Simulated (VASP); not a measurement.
# Electronic screening in Si

Aim: the electronic dielectric tensor of Si by several methods and functionals. The cell has space group Fd-3m, a computed entry that need not be the common form of this compound. The start is a computed cell from the Materials Project.

Program: VASP 6.6.1. Level of theory: PBE; plane waves and PAW (Si), in the first sound run; inputs show where later runs differ. Results are calculated unless marked as measured.

## 1. The starting structure

It takes space group Fd-3m (No. 227, cubic). The conventional cell has a = 5.444 Å, b = 5.444 Å, c = 5.444 Å, α = 90.00°, β = 90.00°, γ = 90.00°. Nearest to Si lie 4 Si at 2.36 Å.

As a file:

```cif
data_structure
_symmetry_space_group_name_H-M 'P 1'
_symmetry_Int_Tables_number 1
_cell_length_a 3.8493
_cell_length_b 3.8493
_cell_length_c 3.8493
_cell_angle_alpha 60.000
_cell_angle_beta 60.000
_cell_angle_gamma 60.000
_cell_volume 40.33
loop_
_atom_site_label
_atom_site_type_symbol
_atom_site_fract_x
_atom_site_fract_y
_atom_site_fract_z
_atom_site_occupancy
Si1 Si 0.50000 0.50000 0.50000 1
Si2 Si 0.75000 0.75000 0.75000 1
```

## 2. Ground state

A ground-state run shows first whether the cell has a gap, which the response steps need; its size sets how fine their mesh has to be.

Contents of INCAR:

```
SYSTEM = Si
PREC = Accurate
ENCUT = 400
EDIFF = 1E-07
NELM = 100
ISMEAR = 0
SIGMA = 0.01
LREAL = .FALSE.
ALGO = Normal
GGA = PE
NBANDS = 10
LORBIT = 11
LWAVE = .FALSE.
LCHARG = .FALSE.
KPAR = 2
```

Contents of POSCAR:

```
Si
1.0
    0.0000000000      2.7218511865      2.7218511865
    2.7218511865      0.0000000000      2.7218511865
    2.7218511865      2.7218511865      0.0000000000
Si
2
Direct
    0.5000000000      0.5000000000      0.5000000000
    0.7500000000      0.7500000000      0.7500000000
```

Contents of KPOINTS:

```
Automatic mesh
0
Gamma
10 10 10
0 0 0
```

The projector-augmented-wave data sets are Si (PBE family, release 64).

Launch:

```
> mpirun -np 2 vasp_std
```

The program printed:

```text
[banner, memory and clock lines left out]
running    2 mpi-ranks, on    1 nodes
 distrk:  each k-point on    1 cores,    2 groups
 distr:  one band on    1 cores,    1 groups

 POSCAR found type information on POSCAR Si
 POSCAR found :  1 types and       2 ions
 LDA part: xc-table for (Slater+PW92), standard interpolation
 POSCAR, INCAR and KPOINTS ok, starting setup
 FFT: planning ... GRIDC
 FFT: planning ... GRID_SOFT
 FFT: planning ... GRID
 WAVECAR not read
 entering main loop
       N       E                     dE             d eps       ncg     rms          rms(c)
DAV:   1     0.497796141746E+01    0.49780E+01   -0.28385E+03   940   0.520E+02
DAV:   2    -0.106373286827E+02   -0.15615E+02   -0.15013E+02  1376   0.795E+01
DAV:   3    -0.110201230600E+02   -0.38279E+00   -0.38215E+00  1148   0.115E+01
DAV:   4    -0.110227736860E+02   -0.26506E-02   -0.26502E-02  1192   0.120E+00
DAV:   5    -0.110227973259E+02   -0.23640E-04   -0.23640E-04  1172   0.992E-02    0.483E+00
DAV:   6    -0.109011489615E+02    0.12165E+00   -0.73342E-02  1040   0.118E+00    0.295E+00
DAV:   7    -0.108453988019E+02    0.55750E-01   -0.14011E-01  1068   0.175E+00    0.181E-01
DAV:   8    -0.108465828247E+02   -0.11840E-02   -0.50116E-03  1056   0.416E-01    0.807E-02
DAV:   9    -0.108467767451E+02   -0.19392E-03   -0.18594E-04  1178   0.887E-02    0.575E-02
DAV:  10    -0.108468019943E+02   -0.25249E-04   -0.24529E-05  1084   0.300E-02    0.583E-03
DAV:  11    -0.108468024286E+02   -0.43426E-06   -0.14727E-06  1190   0.692E-03    0.295E-03
DAV:  12    -0.108468026695E+02   -0.24093E-06   -0.45151E-07  1014   0.439E-03    0.929E-04
DAV:  13    -0.108468026789E+02   -0.93762E-08   -0.26743E-09   556   0.374E-04
   1 F= -.10846803E+02 E0= -.10846803E+02  d E =-.118159E-16
```

Run time: 5.8 s. Hardware: 2 MPI ranks of Intel Xeon 6975P-C (Granite Rapids), shared host; peak memory 0.27 GiB; 7.4 s of CPU time.

The logs omit lines about the potential files and the build; timing stands in the text.

OUTCAR, selected parts (step 2):

```text
ion  position               nearest neighbor table
   1  0.500  0.500  0.500-   2 2.36   2 2.36   2 2.36   2 2.36
   2  0.750  0.750  0.750-   1 2.36   1 2.36   1 2.36   1 2.36

  LATTYP: Found a face centered cubic cell.
 ALAT       =     5.4437023730

 Subroutine GETGRP returns: Found 48 space group operations
 (whereof 24 operations were pure point group operations)

The static configuration has the point symmetry T_d .
 The point group associated with its full space group is O_h .

 Found     47 irreducible k-points:

   k-points           NKPTS =     47   k-points in BZ     NKDIM =     47   number of bands    NBANDS=     10

   dimension x,y,z NGX =    28 NGY =   28 NGZ =   28
   dimension x,y,z NGXF=    56 NGYF=   56 NGZF=   56

   ENCUT  =  400.0 eV  29.40 Ry    5.42 a.u.   6.28  6.28  6.28*2*pi/ulx,y,z

   NELECT =       8.0000    total number of electrons

 k-points in reciprocal lattice and weights: Automatic mesh
   0.00000000  0.00000000  0.00000000       0.001
   0.10000000  0.00000000  0.00000000       0.008
   0.20000000  0.00000000  0.00000000       0.008
   0.30000000  0.00000000  0.00000000       0.008
   0.40000000  0.00000000  0.00000000       0.008
   0.50000000  0.00000000  0.00000000       0.004
   0.10000000  0.10000000  0.00000000       0.006
   0.20000000  0.10000000  0.00000000       0.024
   0.30000000  0.10000000  0.00000000       0.024
[...]
-0.30000000  0.40000000  0.20000000       0.024
  -0.30000000  0.50000000  0.20000000       0.012

 average (electrostatic) potential at core
       1 -83.3282       2 -83.3282

 E-fermi :   5.8067

 k-point     1 :       0.0000    0.0000    0.0000
  band No.  band energies     occupation
      1      -6.1545      2.00000
      2       5.7538      2.00000
      3       5.7538      2.00000
      4       5.7538      2.00000
      5       8.3167      0.00000
      6       8.3167      0.00000
      7       8.3167      0.00000
      8       9.0448      0.00000
      9      13.4723      0.00000
    ...

 k-point     2 :       0.1000    0.0000    0.0000
  band No.  band energies     occupation
      1      -6.0244      2.00000
      2       4.6107      2.00000
      3       5.5571      2.00000
      4       5.5571      2.00000
      5       8.3132      0.00000
      6       8.6066      0.00000
      7       8.6066      0.00000
      8       9.9820      0.00000
      9      13.1183      0.00000
    ...

 k-point     3 :       0.2000    0.0000    0.0000
  band No.  band energies     occupation
      1      -5.6403      2.00000
      2       2.7563      2.00000
      3       5.1791      2.00000
      4       5.1791      2.00000
      5       7.9534      0.00000
      6       9.1124      0.00000
      7       9.1124      0.00000
      8      11.7491      0.00000
      9      12.8051      0.00000
    ...

  Total        0.3141366      0.3141366      0.3141366     -0.0000000      0.0000000      0.0000000
  in kB       12.4797527     12.4797527     12.4797527     -0.0000000      0.0000000      0.0000000
  external PRESSURE =      12.4797527 kB  Pullay stress =       0.0000000 kB

  energy-cutoff  :      400.00
  volume of cell :       40.33
      direct lattice vectors                 reciprocal lattice vectors
     0.000000000  2.721851186  2.721851186    -0.183698507  0.183698507  0.183698507
     2.721851186  0.000000000  2.721851186     0.183698507 -0.183698507  0.183698507
     2.721851186  2.721851186  0.000000000     0.183698507  0.183698507 -0.183698507

 POSITION                                       TOTAL-FORCE (eV/Angst)
 -----------------------------------------------------------------------------------
      2.72185      2.72185      2.72185         0.000000     -0.000000      0.000000
      4.08278      4.08278      4.08278        -0.000000      0.000000     -0.000000
 -----------------------------------------------------------------------------------
    total drift:                                0.000000      0.000000     -0.000000

  FREE ENERGIE OF THE ION-ELECTRON SYSTEM (eV)
  ---------------------------------------------------
  free  energy   TOTEN  =       -10.8468026789 eV

  energy  without entropy=      -10.8468026789  energy(sigma->0) =      -10.84680268

 total charge
# of ion       s       p       d       tot
------------------------------------------
    1        0.751   0.937   0.000   1.688
    2        0.751   0.937   0.000   1.688
--------------------------------------------------
tot          1.502   1.875   0.000   3.377

[... 3 further parts left out ...]
```

The gap is read on the k-mesh alone, so it is an upper bound where the band edges lie off the mesh.

Numbers from this step:

```
free energy (TOTEN)            : -10.85 eV
Fermi energy                   : 5.807 eV
pressure                       : 1.248 GPa
gap on the k-mesh              : 0.5946 eV
least direct gap on the k-mesh : 2.563 eV
```

The cell has a gap of 0.595 eV on this mesh.

(Continued in part 2 of 6.)

[Lines on the potential files, build, host, timing and source positions are cut from VASP's logs without a mark.]

[Logs are printed without paths, hosts, clocks, repeated set-up lines and the standing remarks that a program may print on its own settings, such as how far it seeks lower states.]

[Hosts, paths, dates, database ids (printed as entryN), source tags and the programs' standing remarks are cut or masked in the printed files.]
